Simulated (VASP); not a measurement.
# LaB2Rh3 (P6/mmm) in VASP: single point with r2SCAN

Aim: the single point of LaB2Rh3 with r2SCAN.

All numbers are computed with VASP 6.6.1; they aren't measurements. Logs are shortened: lines on timing, memory, paths and dates and some standing lists are left out, and cuts for length are marked.

## (1) The cell of the first run

Symmetry: P6/mmm, No. 191, hexagonal system. Conventional cell: a = 5.486 Å, b = 5.486 Å, c = 3.139 Å, α = 90.00°, β = 90.00°, γ = 120.00°. La (site symmetry 6/mmm) has 2 La at 3.14 Å and 12 Rh at 3.16 Å and 6 B at 3.17 Å within 4.1 Å. B (site symmetry -6m2) has 6 Rh at 2.23 Å within 2.9 Å. Rh (site symmetry mmm) has 4 B at 2.23 Å and 4 Rh at 2.74 Å within 2.9 Å.

## (2) Single point, r2SCAN

Contents of POSCAR:

```
LaB2Rh3
1.0
    5.4861121883      0.0000000000      0.0000000000
   -2.7430560941      4.7511125231      0.0000000000
    0.0000000000      0.0000000000      3.1389902121
La B Rh
1 2 3
Direct
    0.0000000000      0.0000000000      0.0000000000
    0.3333333333      0.6666666667      0.0000000000
    0.6666666667      0.3333333333      0.0000000000
    0.5000000000      0.0000000000      0.5000000000
    0.5000000000      0.5000000000      0.5000000000
    0.0000000000      0.5000000000      0.5000000000
```

Contents of INCAR.step1:

```
  PREC = Accurate
  ENCUT = 520
  ISMEAR = 0
  SIGMA = 0.05
  LREAL = F
  LASPH = T
  NELM = 100
  NBANDS = 40
  GGA = PE
  ALGO = Normal
  EDIFF = 1E-4
  LWAVE = T
  LCHARG = F
```

Contents of INCAR.step2:

```
  PREC = Accurate
  ENCUT = 520
  EDIFF = 1E-7
  ISMEAR = 0
  SIGMA = 0.05
  LREAL = F
  LASPH = T
  NELM = 100
  ALGO = Normal
  ISIF = 2
  LWAVE = F
  LCHARG = F
  METAGGA = R2SCAN
  LMIXTAU = T
  NBANDS = 40
  ISTART = 1
```

Contents of KPOINTS:

```
Automatic mesh
0
Gamma
  8 8 12
```

Potentials or basis: VASP PAW PBE potentials, release 64 (La, B, Rh_pv).

Launch:

```console
cat potpaw_PBE.64/La/POTCAR potpaw_PBE.64/B/POTCAR potpaw_PBE.64/Rh_pv/POTCAR > POTCAR
cp INCAR.step1 INCAR
mpirun -np 1 vasp_std > vasp.out
cp INCAR.step2 INCAR
mpirun -np 1 vasp_std > vasp.out
```

OUTCAR:

```text
PREC = Accurate
   ENCUT = 520
   EDIFF = 1E-7
   ISMEAR = 0
   LREAL = F
   LASPH = T
   NELM = 100
   ISIF = 2
   METAGGA = R2SCAN
   ISTART = 1

 ion  position               nearest neighbor table
   1  0.000  0.000  0.000-   6 3.16   6 3.16   6 3.16   6 3.16   4 3.16   4 3.16   4 3.16   4 3.16
                             5 3.16   5 3.16   5 3.16   5 3.16
   2  0.333  0.667  0.000-   4 2.23   4 2.23   6 2.23   6 2.23   5 2.23   5 2.23
   3  0.667  0.333  0.000-   4 2.23   4 2.23   6 2.23   6 2.23   5 2.23   5 2.23
   4  0.500  0.000  0.500-   2 2.23   3 2.23   2 2.23   3 2.23   5 2.74   5 2.74   6 2.74   6 2.74
                             1 3.16   1 3.16   1 3.16   1 3.16
   5  0.500  0.500  0.500-   2 2.23   3 2.23   2 2.23   3 2.23   4 2.74   4 2.74   6 2.74   6 2.74
                             1 3.16   1 3.16   1 3.16   1 3.16
   6  0.000  0.500  0.500-   2 2.23   3 2.23   2 2.23   3 2.23   5 2.74   5 2.74   4 2.74   4 2.74
                             1 3.16   1 3.16   1 3.16   1 3.16

  LATTYP: Found a hexagonal cell.
 ALAT       =     5.4861121883
 C/A-ratio  =     0.5721702554

  Lattice vectors:

 A1 = (   5.4861121883,   0.0000000000,   0.0000000000)
 A2 = (  -2.7430560941,   4.7511125231,   0.0000000000)
 A3 = (   0.0000000000,   0.0000000000,   3.1389902121)

Analysis of symmetry for initial positions (statically):
=====================================================================
 Subroutine PRICEL returns:
 Original cell was already a primitive cell.

 Routine SETGRP: Setting up the symmetry group for a
 hexagonal supercell.

 Subroutine GETGRP returns: Found 24 space group operations
 (whereof 24 operations were pure point group operations)
 out of a pool of 24 trial point group operations.

The static configuration has the point symmetry D_6h.

Analysis of symmetry for dynamics (positions and initial velocities):
=====================================================================
 Subroutine PRICEL returns:
 Original cell was already a primitive cell.

 Routine SETGRP: Setting up the symmetry group for a
 hexagonal supercell.

 Subroutine GETGRP returns: Found 24 space group operations
 (whereof 24 operations were pure point group operations)
 out of a pool of 24 trial point group operations.

The dynamic configuration has the point symmetry D_6h.

 Subroutine INISYM returns: Found 24 space group operations
 (whereof 24 operations are pure point group operations),
 and found     1 'primitive' translations

----------------------------------------------------------------------------------------

                                     Primitive cell

  volume of cell :      81.8182

  direct lattice vectors                    reciprocal lattice vectors
     5.486112188  0.000000000  0.000000000     0.182278445  0.105238509  0.000000000
    -2.743056094  4.751112523  0.000000000     0.000000000  0.210477019  0.000000000
     0.000000000  0.000000000  3.138990212     0.000000000  0.000000000  0.318573787

  length of vectors
     5.486112188  5.486112188  3.138990212     0.210477019  0.210477019  0.318573787

  position of ions in fractional coordinates (direct lattice)
     0.000000000  0.000000000  0.000000000
     0.333333333  0.666666667  0.000000000
     0.666666667  0.333333333  0.000000000
     0.500000000  0.000000000  0.500000000
     0.500000000  0.500000000  0.500000000
     0.000000000  0.500000000  0.500000000

  ion indices of the primitive-cell ions
   primitive index   ion index
                 1           1
                 2           2
                 3           3
                 4           4
                 5           5
                 6           6

----------------------------------------------------------------------------------------

 KPOINTS: Automatic mesh

Automatic generation of k-mesh.
 Grid dimensions read from file:
 generate k-points for:    8    8   12

 Generating k-lattice:

  Cartesian coordinates                     Fractional coordinates (reciprocal lattice)
     0.022784806  0.013154814  0.000000000     0.125000000  0.000000000  0.000000000
     0.000000000  0.026309627  0.000000000     0.000000000  0.125000000  0.000000000
     0.000000000  0.000000000  0.026547816     0.000000000  0.000000000  0.083333333

  Length of vectors
     0.026309627  0.026309627  0.026547816

  Shift w.r.t. Gamma in fractional coordinates (k-lattice)
     0.000000000  0.000000000  0.000000000

 Subroutine IBZKPT returns following result:
 ===========================================

 Found     70 irreducible k-points:

 Following reciprocal coordinates:
            Coordinates               Weight
  0.000000  0.000000  0.000000      1.000000
  0.125000  0.000000  0.000000      6.000000
  0.250000  0.000000  0.000000      6.000000
  0.375000  0.000000  0.000000      6.000000
  0.500000  0.000000  0.000000      3.000000
  0.125000  0.125000  0.000000      6.000000
[... 16 lines left out ...]
  0.250000  0.000000  0.166667     12.000000
  0.375000  0.000000  0.166667     12.000000
 [... further k-points ...]
   k-points           NKPTS =     70   k-points in BZ     NKDIM =     70   number of bands    NBANDS=     40
   number of dos      NEDOS =    301   number of ions     NIONS =      6
   total plane-waves  NPLWV =  42336
   dimension x,y,z NGX =    42 NGY =   42 NGZ =   24
   dimension x,y,z NGXF=    84 NGYF=   84 NGZF=   48
   ions per type =               1   2   3
   NGX,Y,Z   is equivalent  to a cutoff of  12.73, 12.73, 12.71 a.u.
   NGXF,Y,Z  is equivalent  to a cutoff of  25.45, 25.45, 25.42 a.u.
 SYSTEM =  unknown system
   PREC   = accura    normal or accurate (medium, high low for compatibility)
   ISTART =      1    job   : 0-new  1-cont  2-samecut
   ICHARG =      0    charge: 1-file 2-atom 10-const
   ISPIN  =      1    spin polarized calculation?
   LNONCOLLINEAR =      F non collinear calculations
   LSORBIT =      F    spin-orbit coupling
   LASPH  =      T    aspherical Exc in radial PAW
   ENCUT  =  520.0 eV  38.22 Ry    6.18 a.u.  10.20 10.20  5.84*2*pi/ulx,y,z
   NELM   =    100;   NELMIN=  2; NELMDL=  0     # of ELM steps
   EDIFF  = 0.1E-06   stopping-criterion for ELM
   LREAL  =      F    real-space projection
   EDIFFG = 0.1E-05   stopping-criterion for IOM
   NSW    =      0    number of steps for IOM
   IBRION =     -1    ionic relax: 0-MD 1-quasi-New 2-CG
   NFREE  =      0    steps in history (QN), initial steepest desc. (CG)
   ISIF   =      2    stress and relaxation
   ISYM   =      2    0-nonsym 1-usesym 2-fastsym
   POTIM  = 0.5000    time-step for ionic-motion
   TEBEG  =    0.0;   TEEND  =   0.0 temperature during run
   PSTRESS=    0.0 pullay stress
   NELECT =      62.0000    total number of electrons
   NUPDOWN=      -1.0000    fix difference up-down
   EMIN   =  10.00;   EMAX   =-10.00  energy-range for DOS
   EFERMI =   0.00;   METHOD = LEGACY
   ISMEAR =     0;   SIGMA  =   0.05  broadening in eV -4-tet -1-fermi 0-gaus
   EFERMI_NEDOS =   21; number of points for ismear=-14 and -15
   IALGO  =     38    algorithm
   IMIX   =      4    mixing-type and parameters
     AMIX     =   0.40;   BMIX     =  1.00
     AMIX_MAG =   1.60;   BMIX_MAG =  1.00
  volume/ion in A,a.u.               =      13.64        92.02
  Fermi-wavevector in a.u.,A,eV,Ry     =   1.492527  2.820466 30.308822  2.227636
  Thomas-Fermi vector in A             =   2.605043
   LORBIT       =      0    0 simple, 1 ext, 2 COOP (PROOUT), +10 PAW based schemes
   METAGGA = R2SCAN    functional components
   LHFCALC =     F    Hartree Fock is set to
   AEXX    =    0.0000 exact exchange contribution
   IVDW    =     0    specifies the selected vdW correction
   LEPSILON=     F    determine dielectric tensor
   LRPA    =     F    only Hartree local field effects (RPA)
 non-spin polarized calculation
 Gauss-broadening in eV      SIGMA  =   0.05
  energy-cutoff  :      520.00
  volume of cell :       81.82
 maximum number of plane-waves:      2224
 NGX is ok and might be reduce to    42
   NGX = 21   NGY = 21   NGZ = 11

 number of electron      61.9999983 magnetization

 Free energy of the ion-electron system (eV)
  ---------------------------------------------------
  ext. energy  EPLUGINS =         0.00000000
  ---------------------------------------------------
  free energy    TOTEN  =      -121.21302619 eV

  energy without entropy =     -121.20933543  energy(sigma->0) =     -121.21118081

 E-fermi :  10.9292     XC(G=0): -13.7074

 val. band max:       10.9275197038   @ k =   0.3750   0.2500   0.5000
 cond. band min:      10.9479625319   @ k =   0.2500   0.2500   0.3333
 fundamental gap:      0.0204428281
 Fermi energy:        10.9291885648

 k-point     1 :       0.0000    0.0000    0.0000
  band No.  band energies     occupation
      1     -37.6134      2.00000
      2     -37.2494      2.00000
      3     -37.2494      2.00000
      4     -37.1570      2.00000
      5     -37.0978      2.00000
      6     -37.0978      2.00000
[... 32 lines left out ...]
     39      13.9996      0.00000
     40      14.1728      0.00000

 k-point     2 :       0.1250    0.0000    0.0000
  band No.  band energies     occupation
      1     -37.5996      2.00000
      2     -37.2565      2.00000
      3     -37.2436      2.00000
      4     -37.1550      2.00000
      5     -37.0998      2.00000
      6     -37.0978      2.00000
[... 32 lines left out ...]
     39      13.9993      0.00000
     40      14.1856      0.00000

 k-point     3 :       0.2500    0.0000    0.0000
  band No.  band energies     occupation
      1     -37.5616      2.00000
      2     -37.2784      2.00000
      3     -37.2290      2.00000
      4     -37.1495      2.00000
      5     -37.1054      2.00000
      6     -37.0979      2.00000
[... 32 lines left out ...]
     39      14.0153      0.00000
     40      14.2139      0.00000

 k-point     4 :       0.3750    0.0000    0.0000
  band No.  band energies     occupation
      1     -37.5123      2.00000
      2     -37.3121      2.00000
      3     -37.2131      2.00000
      4     -37.1420      2.00000
      5     -37.1129      2.00000
      6     -37.0978      2.00000
[... 32 lines left out ...]
     39      14.1960      0.00000
     40      14.2800      0.00000
[... 772 lines left out ...]
     39      14.0803      0.00000
     40      14.1427      0.00000

 k-point    23 :       0.2500    0.0000    0.1667
  band No.  band energies     occupation
      1     -37.5588      2.00000
      2     -37.2758      2.00000
      3     -37.2265      2.00000
      4     -37.1737      2.00000
      5     -37.1281      2.00000
      6     -37.1204      2.00000
[... 32 lines left out ...]
     39      14.0592      0.00000
     40      14.1516      0.00000

 k-point    24 :       0.3750    0.0000    0.1667
  band No.  band energies     occupation
      1     -37.5095      2.00000
      2     -37.3096      2.00000
      3     -37.2107      2.00000
      4     -37.1659      2.00000
      5     -37.1359      2.00000
      6     -37.1204      2.00000
[... 32 lines left out ...]
     39      14.0969      0.00000
     40      14.1585      0.00000

 [... further k-points ...]
[... 5 lines left out ...]
  --------------------------------------------------------------------------------------
  -------------------------------------------------------------------------------------
  Total        0.1421009      0.1421009      0.1470398      0.0000000      0.0000000      0.0000000
  in kB        2.7826419      2.7826419      2.8793574      0.0000000      0.0000000      0.0000000
  external PRESSURE =       2.8148804 kB  Pullay stress =       0.0000000 kB

 VOLUME and BASIS-vectors are now :
 -----------------------------------------------------------------------------
  energy-cutoff  :      520.00
  volume of cell :       81.82
      direct lattice vectors                 reciprocal lattice vectors
     5.486112188  0.000000000  0.000000000     0.182278445  0.105238509  0.000000000
    -2.743056094  4.751112523  0.000000000     0.000000000  0.210477019  0.000000000
     0.000000000  0.000000000  3.138990212     0.000000000  0.000000000  0.318573787

 POSITION                                       TOTAL-FORCE (eV/Angst)
 -----------------------------------------------------------------------------------
      0.00000      0.00000      0.00000        -0.000000      0.000000      0.000000
     -0.00000      3.16741      0.00000         0.000000     -0.000000      0.000000
      2.74306      1.58370      0.00000        -0.000000      0.000000      0.000000
      2.74306      0.00000      1.56950        -0.000000      0.000000      0.000000
      1.37153      2.37556      1.56950        -0.000000      0.000000      0.000000
     -1.37153      2.37556      1.56950        -0.000000      0.000000      0.000000
 -----------------------------------------------------------------------------------
    total drift:                                0.000000      0.000000      0.000000

  FREE ENERGIE OF THE ION-ELECTRON SYSTEM (eV)
  ---------------------------------------------------
  free  energy   TOTEN  =      -121.2130261859 eV

  energy  without entropy=     -121.2093354274  energy(sigma->0) =     -121.21118081
```

Wall time 15 min (1 thread of Intel Xeon Platinum 8488C (Sapphire Rapids), shared host); peak memory 0.37 GiB.

What came out:

```
Free energy            : -121.2130 eV
Pressure               : 0.3 GPa
Band gap on the k mesh : zero (bands 31 and 32 overlap by 1.06 eV)
```

Caveat: the PAW data sets were made with another functional, which shifts forces and pressure a little; spin-orbit coupling is left out, which moves the levels of the heavy elements.

The gap in the log of VASP goes by the Fermi energy; the results here count the filled bands.